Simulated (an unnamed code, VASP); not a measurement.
# Cross-check of B4C (Cm) between VASP and the unnamed code, part 2 of 2

One calculation is typed for both programs; each brings its own data sets. How far apart do they land? The cell is taken from a series of runs on this material, whose earlier steps may have relaxed, scaled, displaced or heated it; both programs get it as it stands.

VASP 6.6.1 and the unnamed code.

So far: The structure; VASP: relaxation of cell and atoms, r2SCAN.

### Step 3. The unnamed code: relaxation of cell and atoms, r2SCAN

Level of this step: the unnamed code beside VASP: Kohn-Sham DFT, plane waves, r2SCAN (unnamed code).

The unnamed code runs on its default PAW (the set named soft_2) files.

The same cell, functional, mesh and smearing now go to the unnamed code.

input.yaml

```yaml
crystal:
  lattice:
    - [4.3775142, -2.7969928, 0.0]
    - [4.3775142, 2.7969928, 0.0]
    - [-2.4313904, 0.0, 4.4221216]
  atoms:
    - { symbol: B, position: [0.49181213, 0.49181213, 0.83739316] }
    - { symbol: B, position: [0.82421233, 0.50218885, 0.48467638] }
    - { symbol: B, position: [0.16890318, 0.49399448, 0.50469531] }
    - { symbol: B, position: [0.50218885, 0.82421233, 0.48467638] }
    - { symbol: B, position: [0.49399448, 0.16890318, 0.50469531] }
    - { symbol: B, position: [0.30662315, 0.30662315, 0.18075553] }
    - { symbol: B, position: [0.68997141, 0.68997141, 0.81175301] }
    - { symbol: B, position: [0.81191322, 0.30310436, 0.69481862] }
    - { symbol: B, position: [0.1824518, 0.69616815, 0.29914309] }
    - { symbol: B, position: [0.30310436, 0.81191322, 0.69481862] }
    - { symbol: B, position: [0.69616815, 0.1824518, 0.29914309] }
    - { symbol: B, position: [0.00052369, 0.00052369, 0.98897429] }
    - { symbol: C, position: [0.50304073, 0.50304073, 0.1750519] }
    - { symbol: C, position: [0.12425738, 0.12425738, 0.88191391] }
    - { symbol: C, position: [0.87948625, 0.87948625, 0.10357464] }
basis:
  ecutwfc: 500
  xc_grid: 2
hamiltonian:
  xc: r2scan
kpoints:
  mp_grid: { grid: [6, 6, 6] }
scf:
  occupations: { method: fermi_dirac, width: 0.01 }
  max_iter: 150
output:
  forces: true
  stress: true
relax:
  f_tol: 0.01
  max_steps: 60
  cell: {}
checkpoint:
  write: "../r2scan.run"
  compress: false
  write_wavefunctions: false
  write_every: 100000
```

The run is started by

```bash
> dft run input.yaml --threads 1 --pin off --max-ram 2355MiB --backend cpu --events-out ev --progress --plain --runs-dir out
```

Numbers of over 12 decimals in the logs are rounded to 6 here.

What it wrote:

```text
Engine: dft, aarch64-unknown-linux-gnu
Pseudopotentials: kind: paw
Pseudopotential: B, paw, valence charge 3, recommended cutoff 500 eV (meta_gga), B.paw
Pseudopotential: C, paw, valence charge 4, recommended cutoff 500 eV (meta_gga), C.paw
Functional definition: r2SCAN
  parameter k0 = 0.174
  parameter k1 = 0.065
  parameter a1 = 4.9479
  exchange = r2scan_x(k0 = k0, k1 = k1, a1 = a1)
  correlation = r2scan_c
Crystal: 15 atoms, lattice volume = 108.288 Å³
Basis set: ecut = 500 eV, 2755 PW (Γ), exchange–correlation on 80×80×80 points (8 copies of the dense FFT grid, shifted against one another)
Bands: 39, of which v1, the nominal top of the filled ones, is band 24 counted from 1 (23 counted from 0)
Symmetry: 2 space group operations
Space group: Cm (ITA 8), of the structure as read, at distance tolerance 4.8e-5 Å
k-points: 68 of 216 (time reversal used)
Non-local potential: B, projectors of the file, l = 0: 2, l = 1: 2, l = 2: 1
Non-local potential: C, projectors of the file, l = 0: 2, l = 1: 2, l = 2: 1
PAW form: soft (Blöchl's): semilocal exchange-correlation on the pseudo side does not see the compensation charge
PAW frozen core: B, regenerated for the run's functional (the file was generated under x = pbe(κ = 0.804, μ = 0.219515), c = pbe(β = 0.066725))
PAW frozen core: C, regenerated for the run's functional (the file was generated under x = pbe(κ = 0.804, μ = 0.219515), c = pbe(β = 0.066725))
PAW one-centre angular grid: B, 302 points (default); XC on 160 Gauss nodes
PAW one-centre angular grid: C, 302 points (default); XC on 239 of its mesh's 2573 points in the sphere
Initial density: superposition of atomic densities (neutral atoms: chi_scale 0, normalization atom), corrected by the library's trained network
Initial wavefunctions: pseudopotential atomic-orbital guess
Functional: x = r2scan, c = r2scan; τ floored in thin density (d = 2e-4 eV/Å³)
SCF iter   1: F=—  HF=-2635.185325 eV  |F-HF|=—  |Δ(HF+E_count)|=         —  Δρ=9.08e-3  dr2=1.01e-1  dr2_τ=2.26e0  ethr=1.77e-3  ⟨swp⟩=6.6  Hψ=12407  notcnv=0  defer=310
preconditioner: auto → Resta (q_TF=auto, 2.382 Å⁻¹)  ε∞=4.1  [insulator: Δε(μ)=3.277 eV  Ē_g=14.149 eV  σ=0.010 eV  W_gap=1.00  n_scr=20 (ndim 8)  ℏωp=24.7 eV  f_vac=0.000  D(μ)=0.00/eV (n_scr^D=0)  ε∞_Penn≈4.1]
SCF iter   2: F=—  HF=-2635.557372 eV  |F-HF|=—  |Δ(HF+E_count)|=   3.72e-1  Δρ=5.90e-3  dr2=2.87e-2  dr2_τ=7.79e-4  ethr=2.10e-4  ⟨swp⟩=2.9  Hψ=5417  notcnv=0  defer=593
SCF iter   3: F=—  HF=-2635.556963 eV  |F-HF|=—  |Δ(HF+E_count)|=   4.10e-4  Δρ=9.05e-4  dr2=9.07e-4  dr2_τ=2.56e-4  ethr=5.97e-5  ⟨swp⟩=3.4  Hψ=3994  notcnv=0  defer=185
automatic band count: iteration 3 solves 33 bands in place of 39: the levels show a gap, and the empty bands left out lie too high to hold charge; the band table lists the bands solved (type scf.n_extra_bands for more)
SCF iter   4: F=—  HF=-2635.556957 eV  |F-HF|=—  |Δ(HF+E_count)|=   5.12e-6  Δρ=2.92e-4  dr2=6.95e-5  dr2_τ=1.04e-5  ethr=1.89e-6  ⟨swp⟩=2.0  Hψ=4102  notcnv=0  defer=185
SCF iter   5: F=—  HF=-2635.556979 eV  |F-HF|=—  |Δ(HF+E_count)|=   2.15e-5  Δρ=8.87e-5  dr2=7.32e-6  dr2_τ=7.12e-7  ethr=1.45e-7  ⟨swp⟩=2.6  Hψ=3811  notcnv=0  defer=185
SCF iter   6: F=—  HF=-2635.556983 eV  |F-HF|=—  |Δ(HF+E_count)|=   3.62e-6  Δρ=1.46e-5  dr2=1.87e-7  dr2_τ=2.31e-8  ethr=1.53e-8  ⟨swp⟩=2.0  Hψ=3556  notcnv=0  defer=185
SCF iter   7: F=-2635.556983 eV  HF=-2635.556983 eV  |F-HF|=4.82e-9  |Δ(HF+E_count)|=   1.02e-7  Δρ=3.49e-6  dr2=1.58e-8  dr2_τ=2.40e-9  ethr=2.08e-10  ⟨swp⟩=4.4  Hψ=7451  notcnv=0
SCF 1 converged in 7 iterations: F = -2635.556983 eV  dr2 = 1.58e-8
  greatest PAW one-centre occupation: 0.674 electrons in one spin orbital (limit 2), on the C atom at site 13 (counted from 0), in its partial waves of l = 0
relax step   1: F+E_penalty+E_count = -2635.55698262 eV  Δ(F+E_penalty+E_count) = +0.000e0 eV  max|allowed force component| = 4.732e-2 eV/Å  Δτ_max = 0.0000 Å  P = -0.088 GPa  Ω = 108.288 Å³  (7 SCF iters, dr2 threshold 1.00e-7 eV, accepted)
[...]
relax step   2: F+E_penalty+E_count = -2635.55708177 eV  Δ(F+E_penalty+E_count) = -9.915e-5 eV  max|allowed force component| = 1.411e-2 eV/Å  Δτ_max = 0.0013 Å  P = -0.048 GPa  Ω = 108.262 Å³  energy of the carried Pulay correction = +3.650e-6 eV  (3 SCF iters, dr2 threshold 1.40e-7 eV, accepted)
[...]
relax step   3: F+E_penalty+E_count = -2635.55710446 eV  Δ(F+E_penalty+E_count) = -2.269e-5 eV  max|allowed force component| = 3.186e-3 eV/Å  Δτ_max = 0.0007 Å  P = +0.001 GPa  Ω = 108.238 Å³  energy of the carried Pulay correction = +7.070e-6 eV  (4 SCF iters, dr2 threshold 1.50e-8 eV, accepted)
[...]
relax step   4: F+E_penalty+E_count = -2635.55709811 eV  Δ(F+E_penalty+E_count) = +6.350e-6 eV  max|allowed force component| = 3.168e-3 eV/Å  Δτ_max = 0.0000 Å  P = +0.001 GPa  Ω = 108.238 Å³  stress off target by 2.65e-2 GPa  SCF on the basis re-selected at this cell (its energy is not comparable with the rows above)  (4 SCF iters)
basis re-selected at this cell: Δ(F+E_penalty+E_count) = +6.350e-6 eV, ΔP = -0.000 GPa vs the last step (what re-selecting the basis moved, of the pressure what is left beyond the Pulay correction that the steps carried, after the strain that the cell walked since its last selection, with what the two solves' SCF thresholds leave and, on support functions, any second-order correction that the steps lacked; it is no m [...]
SCF converged after 4 iterations
Free energy (F): -2635.557098 eV
Harris-Foulkes:  -2635.557098 eV  (|F-HF|=2.27e-12)
Internal energy: -2635.557098 eV  (E = F + TS)
E sigma→0 (E₀):  -2635.557098 eV
Fermi energy:    9.834700 eV
--- Per-component energies (eV) ---
  E_band       = 82.555679
  E_kinetic    = 869.001233
  E_local      = -667.379774  (includes V_loc(G=0)·N_el)
  E_nonlocal   = 214.982972
  E_hartree    = 191.250968
  E_xc         = -523.000112
  E_vxc        = -697.088299  (∫ρ·V_xc dr)
  E_paw        = -1263.234849  (= ΣΔE_a)
  E_vpaw       = -53.658544  (= ΣTr[D̂ρ^β])
  E_aug_tail   = -0.000004  (compensation charges beyond the density's cutoff)
  E_vtau       = 34.196163  (kinetic-family band-sum trace: ∫τ·v_τ [+ j·A + Jᵃ·Aᵃ] dr)
  E_ewald      = -1456.881908
  E_core_change = -0.295626  (= ΣΔE_core)
  E_smearing   = -0.000000  (= −TS)
  E_closure    = -0.000000  (closes the sum)
  Σ components = -2635.557098   (vs F -2635.557098, Δ=0.00e0)
--- Forces (eV/Å), atoms counted from 1 ---
  atom   1  B      0.00036820    -0.00000000    -0.00097513
  atom   2  B      0.00041401     0.00001931     0.00018359
  atom   3  B     -0.00009601    -0.00022264    -0.00048113
  atom   4  B      0.00041401    -0.00001931     0.00018359
  atom   5  B     -0.00009601     0.00022264    -0.00048113
  atom   6  B     -0.00105921    -0.00000000     0.00065805
  atom   7  B      0.00043213     0.00000000    -0.00060401
  atom   8  B      0.00063608    -0.00098188    -0.00016610
  atom   9  B     -0.00093392     0.00079668     0.00005860
  atom  10  B      0.00063608     0.00098188    -0.00016610
  atom  11  B     -0.00093392    -0.00079668     0.00005860
  atom  12  B     -0.00029705     0.00000000     0.00177338
  atom  13  C     -0.00017051     0.00000000     0.00192628
  atom  14  C     -0.00254664     0.00000000    -0.00130177
  atom  15  C      0.00316375    -0.00000000    -0.00085638
  max |Σ_I F_I| component: 1.90e-4 eV/Å
--- Stress (GPa, compression-positive) ---
       -0.010067      -0.000000       0.006506
       -0.000000       0.026502       0.000000
        0.006503       0.000000      -0.013215
  P = ⅓ Tr σ = 0.0011 GPa (0.011 kbar)
--- Relaxed structure (3 steps of the walk, 3 accepted, 1 SCFs on fresh bases) ---
  F+E_penalty+E_count = -2635.55709811 eV   max|allowed force component| = 3.168e-3 eV/Å   (the final SCF, on the basis selected at the relaxed cell)
  cell:  # Å, volume = 108.2377 Å³
    - [4.376600, -2.797015, -4.518454510668771e-5]
    - [4.376600, 2.797015, -4.518454510668771e-5]
    - [-2.430928, 0.0, 4.420989]
  atoms:
    - { symbol: B, position: [0.491850, 0.491850, 0.837465] }
    - { symbol: B, position: [0.824172, 0.502286, 0.484701] }
    - { symbol: B, position: [0.168986, 0.493896, 0.504614] }
    - { symbol: B, position: [0.502286, 0.824172, 0.484701] }
    - { symbol: B, position: [0.493896, 0.168986, 0.504614] }
    - { symbol: B, position: [0.306574, 0.306574, 0.180587] }
    - { symbol: B, position: [0.690003, 0.690003, 0.811844] }
    - { symbol: B, position: [0.811819, 0.303211, 0.694783] }
    - { symbol: B, position: [0.182562, 0.696049, 0.299198] }
    - { symbol: B, position: [0.303211, 0.811819, 0.694783] }
    - { symbol: B, position: [0.696049, 0.182562, 0.299198] }
    - { symbol: B, position: [0.000520266, 0.000520266, 0.989041] }
    - { symbol: C, position: [0.503031, 0.503031, 0.175007] }
    - { symbol: C, position: [0.124233, 0.124233, 0.881605] }
    - { symbol: C, position: [0.879459, 0.879459, 0.103939] }
```

Run time: 2.5 min. Hardware: 1 thread of Arm Neoverse V2, shared host.

In the SCF lines HF is the Harris–Foulkes energy and dr2 the Hartree energy of the density residual, in eV; the loop may stop once dr2 is under the threshold and the program's other checks hold. Hψ counts applications of the Hamiltonian.

### Step 4. Comparison

Known differences besides the potentials themselves: VASP keeps PBE cores, the unnamed code makes them for the functional; the cutoff is 500 eV in the unnamed code and 660 eV in VASP; the unnamed code adds a Pulay correction to the stress that steers its cell, VASP none. Total energies have different zeros and are not compared.

Compared:

| quantity | unnamed code | VASP | difference |
| --- | --- | --- | --- |
| volume (Å³) | 108.24 | 108.28 | -0.04 % |
| edge a after relaxation, in the typed setting (Å) | 5.194 | 5.194 | +0.00 % |
| edge c after relaxation, in the typed setting (Å) | 5.045 | 5.046 | -0.02 % |

### Step 5. Outcome

```yaml
difference_in_volume_relaxation_of_cell_and_atoms_r2scan: -0.040 %
```

What this shows: The difference in volume is -0.040 % (relaxation of cell and atoms, r2SCAN), within the 1.2 % picked in this series as the mark of a large difference, as far as the stopping tolerances let one tell. Such differences can come from data sets, numerical settings and the points named under the comparisons, not from the functional's error against experiment.

[Lines on the potential files, build, host, timing and source positions are cut from VASP's logs without a mark.]

[Logs are printed without paths, hosts, clocks, repeated set-up lines and the standing remarks that a program may print on its own settings, such as how far it seeks lower states.]

[Hosts, paths, dates, database ids (printed as entryN), source tags and the programs' standing remarks are cut or masked in the printed files.]

[VASP runs that did not converge can be left out without a line of their own.]
